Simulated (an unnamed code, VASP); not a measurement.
# HgBr2: VASP beside the unnamed code

Wanted: the spread between two codes on one cell, functional and k mesh. The structure shown is frame 250 of VASP's trajectory.

Calculated with the unnamed code; plane waves, with VASP 6.6.1 beside it; single point at PBEsol.

**1. The starting structure**

The cell holds 24 atoms: 8 Hg and 16 Br. Cell: a = 8.118 Å, b = 8.118 Å, c = 12.500 Å, α = 90.0°, β = 90.0°, γ = 113.7°. It derives from HgBr2.

**2. VASP: dynamics, PBEsol**

This run makes the geometry at which the two programs are then compared.

Lines of VASP's logs that name or quote its potential files are left out.

INCAR

```
SYSTEM = HgBr2
PREC = Normal
ENCUT = 220
EDIFF = 1E-04
NELM = 120
ISMEAR = -1
SIGMA = 0.3447
LREAL = Auto
ALGO = VeryFast
GGA = PS
NBANDS = 128
LWAVE = .FALSE.
LCHARG = .FALSE.
NCORE = 4
IBRION = 0
NSW = 250
POTIM = 2
TEBEG = 4000
TEEND = 4000
ISYM = 0
ISIF = 2
NELMIN = 4
MAXMIX = 40
NBLOCK = 1
RANDOM_SEED = 980225 0 0
NWRITE = 1
MDALGO = 1
ANDERSEN_PROB = 0
```

POSCAR

```
HgBr2
1.0
    4.4419413778     -6.7948249458      0.0000000000
    4.4419413778      6.7948249458      0.0000000000
    0.0000000000      0.0000000000     12.5004210767
Hg Br
8 16
Direct
    0.4170854481      0.0829145518      0.0043738440
    0.4170854481      0.5829145518      0.0043738440
    0.9170854482      0.0829145518      0.0043738440
    0.9170854482      0.5829145518      0.0043738440
    0.0829145518      0.4170854481      0.5043738440
    0.0829145518      0.9170854481      0.5043738440
    0.5829145519      0.4170854481      0.5043738440
    0.5829145518      0.9170854481      0.5043738440
    0.2240177403      0.2759822597      0.3748231437
    0.2240177403      0.7759822597      0.3748231437
    0.7240177403      0.2759822597      0.3748231437
    0.7240177403      0.7759822597      0.3748231437
    0.2759822597      0.2240177403      0.8748231437
    0.2759822597      0.7240177403      0.8748231437
    0.7759822597      0.2240177403      0.8748231437
    0.7759822597      0.7240177403      0.8748231437
    0.0592480438      0.4407519561      0.1328030123
    0.0592480438      0.9407519561      0.1328030123
    0.5592480438      0.4407519561      0.1328030123
    0.5592480438      0.9407519561      0.1328030123
    0.4407519562      0.0592480438      0.6328030123
    0.4407519561      0.5592480438      0.6328030123
    0.9407519562      0.0592480438      0.6328030123
    0.9407519562      0.5592480438      0.6328030123
```

KPOINTS

```
Automatic mesh
0
Gamma
1 1 1
0 0 0
```

The projector-augmented-wave data sets are Hg and Br (PBE family, release 64).

Launch:

```sh
$ mpirun -np 4 vasp_gam
```

Numbers of over 12 decimals in the logs are rounded to 6 here.

The program printed:

```text
[banner, memory and clock lines left out]
running    4 mpi-ranks, on    1 nodes
 distrk:  each k-point on    4 cores,    1 groups
 distr:  one band on    4 cores,    1 groups

 POSCAR found type information on POSCAR HgBr
 POSCAR found :  2 types and      24 ions
|                                                                             |
|               ----> ADVICE to this user running VASP <----                  |
|                                                                             |
|     You enforced a specific xc type in the INCAR file but a different       |
|     [... a line on the potential file left out ...]
|     I HOPE YOU KNOW WHAT YOU ARE DOING!                                     |
|                                                                             |

 LDA part: xc-table for (Slater+PW92), standard interpolation
 POSCAR, INCAR and KPOINTS ok, starting setup
 FFT: planning ... GRIDC
 FFT: planning ... GRID_SOFT
 FFT: planning ... GRID
 WAVECAR not read
 prediction of wavefunctions initialized - no I/O
 entering main loop
       N       E                     dE             d eps       ncg     rms          rms(c)
RMM:   1     0.236882881293E+04    0.23688E+04   -0.50294E+04   128   0.661E+02
RMM:   2     0.611526360020E+03   -0.17573E+04   -0.18146E+04   128   0.236E+02
RMM:   3     0.171444217549E+03   -0.44008E+03   -0.53966E+03   128   0.128E+02
RMM:   4     0.276645870110E+02   -0.14378E+03   -0.13938E+03   128   0.739E+01
RMM:   5    -0.181391942285E+02   -0.45804E+02   -0.41169E+02   128   0.374E+01
RMM:   6    -0.367287823408E+02   -0.18590E+02   -0.14118E+02   128   0.212E+01
RMM:   7    -0.424459697092E+02   -0.57172E+01   -0.50304E+01   128   0.116E+01
RMM:   8    -0.446794452632E+02   -0.22335E+01   -0.18293E+01   128   0.688E+00
RMM:   9    -0.456533992355E+02   -0.97395E+00   -0.88607E+00   277   0.386E+00
RMM:  10    -0.458646807044E+02   -0.21128E+00   -0.17657E+00   274   0.154E+00
RMM:  11    -0.458944299574E+02   -0.29749E-01   -0.24678E-01   278   0.662E-01
RMM:  12    -0.458998932314E+02   -0.54633E-02   -0.52252E-02   265   0.273E-01    0.245E+01
RMM:  13    -0.413428510011E+02    0.45570E+01   -0.11788E+01   455   0.712E+00    0.185E+01
RMM:  14    -0.409302149881E+02    0.41264E+00   -0.10109E+00   348   0.171E+00    0.770E+00
RMM:  15    -0.408991669465E+02    0.31048E-01   -0.10177E-01   266   0.107E+00    0.628E-01
RMM:  16    -0.408979384213E+02    0.12285E-02   -0.16815E-02   258   0.286E-01    0.249E-01
RMM:  17    -0.408984242534E+02   -0.48583E-03   -0.20252E-03   258   0.106E-01    0.156E-01
RMM:  18    -0.408985625915E+02   -0.13834E-03   -0.50103E-04   209   0.532E-02    0.702E-02
RMM:  19    -0.408985463223E+02    0.16269E-04   -0.11363E-04   145   0.293E-02
      1 T=  4003. E= -.28998435E+02 F= -.40898546E+02 E0= -.40216610E+02  EK= 0.11900E+02 SP= 0.00E+00 SK= 0.00E+00
[... from here on, the cycles between the ionic steps are left out ...]
      2 T=  4002. E= -.28999316E+02 F= -.40896165E+02 E0= -.40198341E+02  EK= 0.11897E+02 SP= 0.00E+00 SK= 0.00E+00
      3 T=  3989. E= -.29000688E+02 F= -.40860370E+02 E0= -.40142313E+02  EK= 0.11860E+02 SP= 0.00E+00 SK= 0.00E+00
    235 T=  2206. E= -.28997908E+02 F= -.35556800E+02 E0= -.33559070E+02  EK= 0.65589E+01 SP= 0.00E+00 SK= 0.00E+00
    236 T=  2206. E= -.28997898E+02 F= -.35556756E+02 E0= -.33554478E+02  EK= 0.65589E+01 SP= 0.00E+00 SK= 0.00E+00
    237 T=  2206. E= -.28997813E+02 F= -.35555830E+02 E0= -.33549064E+02  EK= 0.65580E+01 SP= 0.00E+00 SK= 0.00E+00
    238 T=  2206. E= -.28997744E+02 F= -.35554909E+02 E0= -.33543799E+02  EK= 0.65572E+01 SP= 0.00E+00 SK= 0.00E+00
    239 T=  2206. E= -.28997605E+02 F= -.35554746E+02 E0= -.33539419E+02  EK= 0.65571E+01 SP= 0.00E+00 SK= 0.00E+00
    240 T=  2206. E= -.28997472E+02 F= -.35556003E+02 E0= -.33536582E+02  EK= 0.65585E+01 SP= 0.00E+00 SK= 0.00E+00
    241 T=  2207. E= -.28997465E+02 F= -.35559186E+02 E0= -.33535974E+02  EK= 0.65617E+01 SP= 0.00E+00 SK= 0.00E+00
    242 T=  2209. E= -.28997416E+02 F= -.35564450E+02 E0= -.33537715E+02  EK= 0.65670E+01 SP= 0.00E+00 SK= 0.00E+00
    243 T=  2211. E= -.28997303E+02 F= -.35572029E+02 E0= -.33542099E+02  EK= 0.65747E+01 SP= 0.00E+00 SK= 0.00E+00
    244 T=  2215. E= -.28997267E+02 F= -.35582214E+02 E0= -.33549516E+02  EK= 0.65849E+01 SP= 0.00E+00 SK= 0.00E+00
    245 T=  2219. E= -.28997337E+02 F= -.35594883E+02 E0= -.33559806E+02  EK= 0.65975E+01 SP= 0.00E+00 SK= 0.00E+00
    246 T=  2224. E= -.28997468E+02 F= -.35609614E+02 E0= -.33572408E+02  EK= 0.66121E+01 SP= 0.00E+00 SK= 0.00E+00
    247 T=  2230. E= -.28997524E+02 F= -.35625921E+02 E0= -.33587154E+02  EK= 0.66284E+01 SP= 0.00E+00 SK= 0.00E+00
    248 T=  2235. E= -.28997546E+02 F= -.35643631E+02 E0= -.33603782E+02  EK= 0.66461E+01 SP= 0.00E+00 SK= 0.00E+00
    249 T=  2242. E= -.28997547E+02 F= -.35662384E+02 E0= -.33621938E+02  EK= 0.66648E+01 SP= 0.00E+00 SK= 0.00E+00
 bond charge predicted
 prediction of wavefunctions
       N       E                     dE             d eps       ncg     rms          rms(c)
RMM:   1    -0.356812584359E+02   -0.18877E-01   -0.38267E-02   260   0.230E-01    0.484E-02
RMM:   2    -0.356815697086E+02   -0.31127E-03   -0.31038E-03   254   0.975E-02    0.313E-02
RMM:   3    -0.356816506007E+02   -0.80892E-04   -0.85982E-04   200   0.393E-02    0.271E-02
RMM:   4    -0.356816540922E+02   -0.34915E-05   -0.60686E-05   129   0.150E-02
    250 T=  2248. E= -.28997560E+02 F= -.35681654E+02 E0= -.33641112E+02  EK= 0.66841E+01 SP= 0.00E+00 SK= 0.00E+00
 bond charge predicted
 prediction of wavefunctions
 wavefunctions rotated
```

Hardware: 4 MPI ranks of AMD EPYC 7R43 (Zen 3), shared host.

OUTCAR, selected parts (step 2):

```text
ion  position               nearest neighbor table
   1  0.417  0.083  0.004-  13 2.51  20 2.51  19 3.11  18 3.11  14 3.12  15 3.12
   2  0.417  0.583  0.004-  14 2.51  19 2.51  20 3.11  17 3.11  13 3.12  16 3.12
   3  0.917  0.083  0.004-  15 2.51  18 2.51  17 3.11  20 3.11  16 3.12  13 3.12
   4  0.917  0.583  0.004-  16 2.51  17 2.51  18 3.11  19 3.11  14 3.12  15 3.12
   5  0.083  0.417  0.504-   9 2.51  24 2.51  22 3.11  23 3.11  11 3.12  10 3.12
   6  0.083  0.917  0.504-  10 2.51  23 2.51  24 3.11  21 3.11  12 3.12   9 3.12
   7  0.583  0.417  0.504-  11 2.51  22 2.51  21 3.11  24 3.11  12 3.12   9 3.12
   8  0.583  0.917  0.504-  12 2.51  21 2.51  22 3.11  23 3.11  10 3.12  11 3.12
   9  0.224  0.276  0.375-   5 2.51   6 3.12   7 3.12
  10  0.224  0.776  0.375-   6 2.51   8 3.12   5 3.12
  11  0.724  0.276  0.375-   7 2.51   5 3.12   8 3.12
  12  0.724  0.776  0.375-   8 2.51   6 3.12   7 3.12
  13  0.276  0.224  0.875-   1 2.51   3 3.12   2 3.12
  14  0.276  0.724  0.875-   2 2.51   4 3.12   1 3.12
  15  0.776  0.224  0.875-   3 2.51   4 3.12   1 3.12
  16  0.776  0.724  0.875-   4 2.51   3 3.12   2 3.12
  17  0.059  0.441  0.133-   4 2.51   2 3.11   3 3.11
  18  0.059  0.941  0.133-   3 2.51   1 3.11   4 3.11
  19  0.559  0.441  0.133-   2 2.51   1 3.11   4 3.11
  20  0.559  0.941  0.133-   1 2.51   2 3.11   3 3.11
  21  0.441  0.059  0.633-   8 2.51   7 3.11   6 3.11
  22  0.441  0.559  0.633-   7 2.51   5 3.11   8 3.11
  23  0.941  0.059  0.633-   6 2.51   5 3.11   8 3.11
  24  0.941  0.559  0.633-   5 2.51   7 3.11   6 3.11

 Found      1 irreducible k-points:

   k-points           NKPTS =      1   k-points in BZ     NKDIM =      1   number of bands    NBANDS=    128

   dimension x,y,z NGX =    30 NGY =   30 NGZ =   48
   dimension x,y,z NGXF=    60 NGYF=   60 NGZF=   96

   ENCUT  =  220.0 eV  16.17 Ry    4.02 a.u.   9.82  9.82 15.12*2*pi/ulx,y,z

   NELECT =     208.0000    total number of electrons

 k-points in reciprocal lattice and weights: Automatic mesh
   0.00000000  0.00000000  0.00000000       1.000

 average (electrostatic) potential at core
       1 -41.8965       2 -42.0600       3 -41.7762       4 -42.3627       5 -42.2050
       6 -41.9321       7 -42.0880       8 -42.2541       9 -64.5833      10 -65.6889
      11 -64.7698      12 -64.6646      13 -65.1480      14 -65.1247      15 -64.5499
      16 -64.6249      17 -64.8819      18 -65.2145      19 -64.5525      20 -64.7493
      21 -64.9958      22 -64.7289      23 -65.2033      24 -64.5805

 E-fermi :   0.7302

 k-point     1 :       0.0000    0.0000    0.0000
  band No.  band energies     occupation
    ...
    101       0.1007      1.72260
    102       0.1940      1.65143
    103       0.2901      1.56378
    104       0.4402      1.39750
    105       0.6031      1.18224
    106       1.1131      0.49545
    107       1.3055      0.31707
    108       1.4866      0.20051
    109       1.7524      0.09802
    110       2.0239      0.04581
    ...

  Total        2.5945399     -1.5431470     -1.8423378     -3.0396291     -0.8683528      6.1693054
  in kB        5.5089039     -3.2765149     -3.9117772     -6.4539477     -1.8437458     13.0990897
  external PRESSURE =      -0.5597961 kB  Pullay stress =       0.0000000 kB

  energy-cutoff  :      220.00
  volume of cell :      754.58
      direct lattice vectors                 reciprocal lattice vectors
     4.441941378 -6.794824946  0.000000000     0.112563395 -0.073585413  0.000000000
     4.441941378  6.794824946  0.000000000     0.112563395  0.073585413  0.000000000
     0.000000000  0.000000000 12.500421077     0.000000000  0.000000000  0.079997305

 POSITION                                       TOTAL-FORCE (eV/Angst)
 -----------------------------------------------------------------------------------
      2.25709     -0.58989      0.38402         0.672616      0.173096      0.303510
      6.13159      1.61321     11.12442         0.508110     -0.233101      0.447439
      7.32712     -1.64075     12.19678         0.107282      0.180753     -0.149299
      6.76644     -2.68979      2.62025        -0.774798     -1.150441     -0.316034
      6.37295     -3.34107      7.79988        -0.428453     -0.465858      0.890136
      2.06986     -1.53074      7.10980        -0.517195      0.854533     -0.588359
      5.74012     -0.82601      4.71224        -0.505412      1.075037      0.025193
      4.23713      1.85237      4.47211         0.381833      0.420178     -0.574711
      1.97653      0.55262      4.86366        -0.850028     -0.284972     -0.095266
      3.22662      4.44464      5.85743         0.189438     -0.420606     -0.733757
      4.61183     -3.18619      4.19125        -0.157963     -0.518841     -0.168785
      5.71304      3.97037      3.70139         0.503629     -1.353614      0.829820
      1.51561     -1.14686     10.39172        -0.247566     -0.669073      0.730986
      3.90803      0.97248     10.22596         1.792616      0.004050      0.080808
      3.73715     -4.84852      0.20125         0.047437     -0.401650     -0.569761
      5.37081     -2.32266     10.50476         0.218315      0.652811      0.047840
      2.45341      2.37028      0.37631        -0.111037     -0.342494      0.808346
      4.00899      5.95828      2.53727        -0.007800      1.412281     -0.555393
      4.61736     -0.50685      1.87149        -0.262182      0.230533     -0.200496
      5.59276      3.67484      0.49112        -0.538813      0.309381      0.010631
      3.42582     -3.36639      8.13767         0.297760     -0.480466     -0.132265
      4.38014      0.75829      6.89199         0.785407     -0.411111      0.944270
      1.42063      1.46750      9.65897        -1.226119      1.227440     -1.145789
      3.90677      5.69615      8.41252         0.142189      0.198194      0.127199
 -----------------------------------------------------------------------------------
    total drift:                                0.019266      0.006059      0.016265

  FREE ENERGIE OF THE ION-ELECTRON SYSTEM (eV)
  ---------------------------------------------------
  free  energy   TOTEN  =       -35.6816540922 eV

  energy  without entropy=      -31.6005701049  energy(sigma->0) =      -33.64111210
```

(Part 1 of 2 ends here.)

[Lines on the potential files, build, host, timing and source positions are cut from VASP's logs without a mark.]

[Logs are printed without paths, hosts, clocks, repeated set-up lines and the standing remarks that a program may print on its own settings, such as how far it seeks lower states.]

[Hosts, paths, dates, database ids (printed as entryN), source tags and the programs' standing remarks are cut or masked in the printed files.]
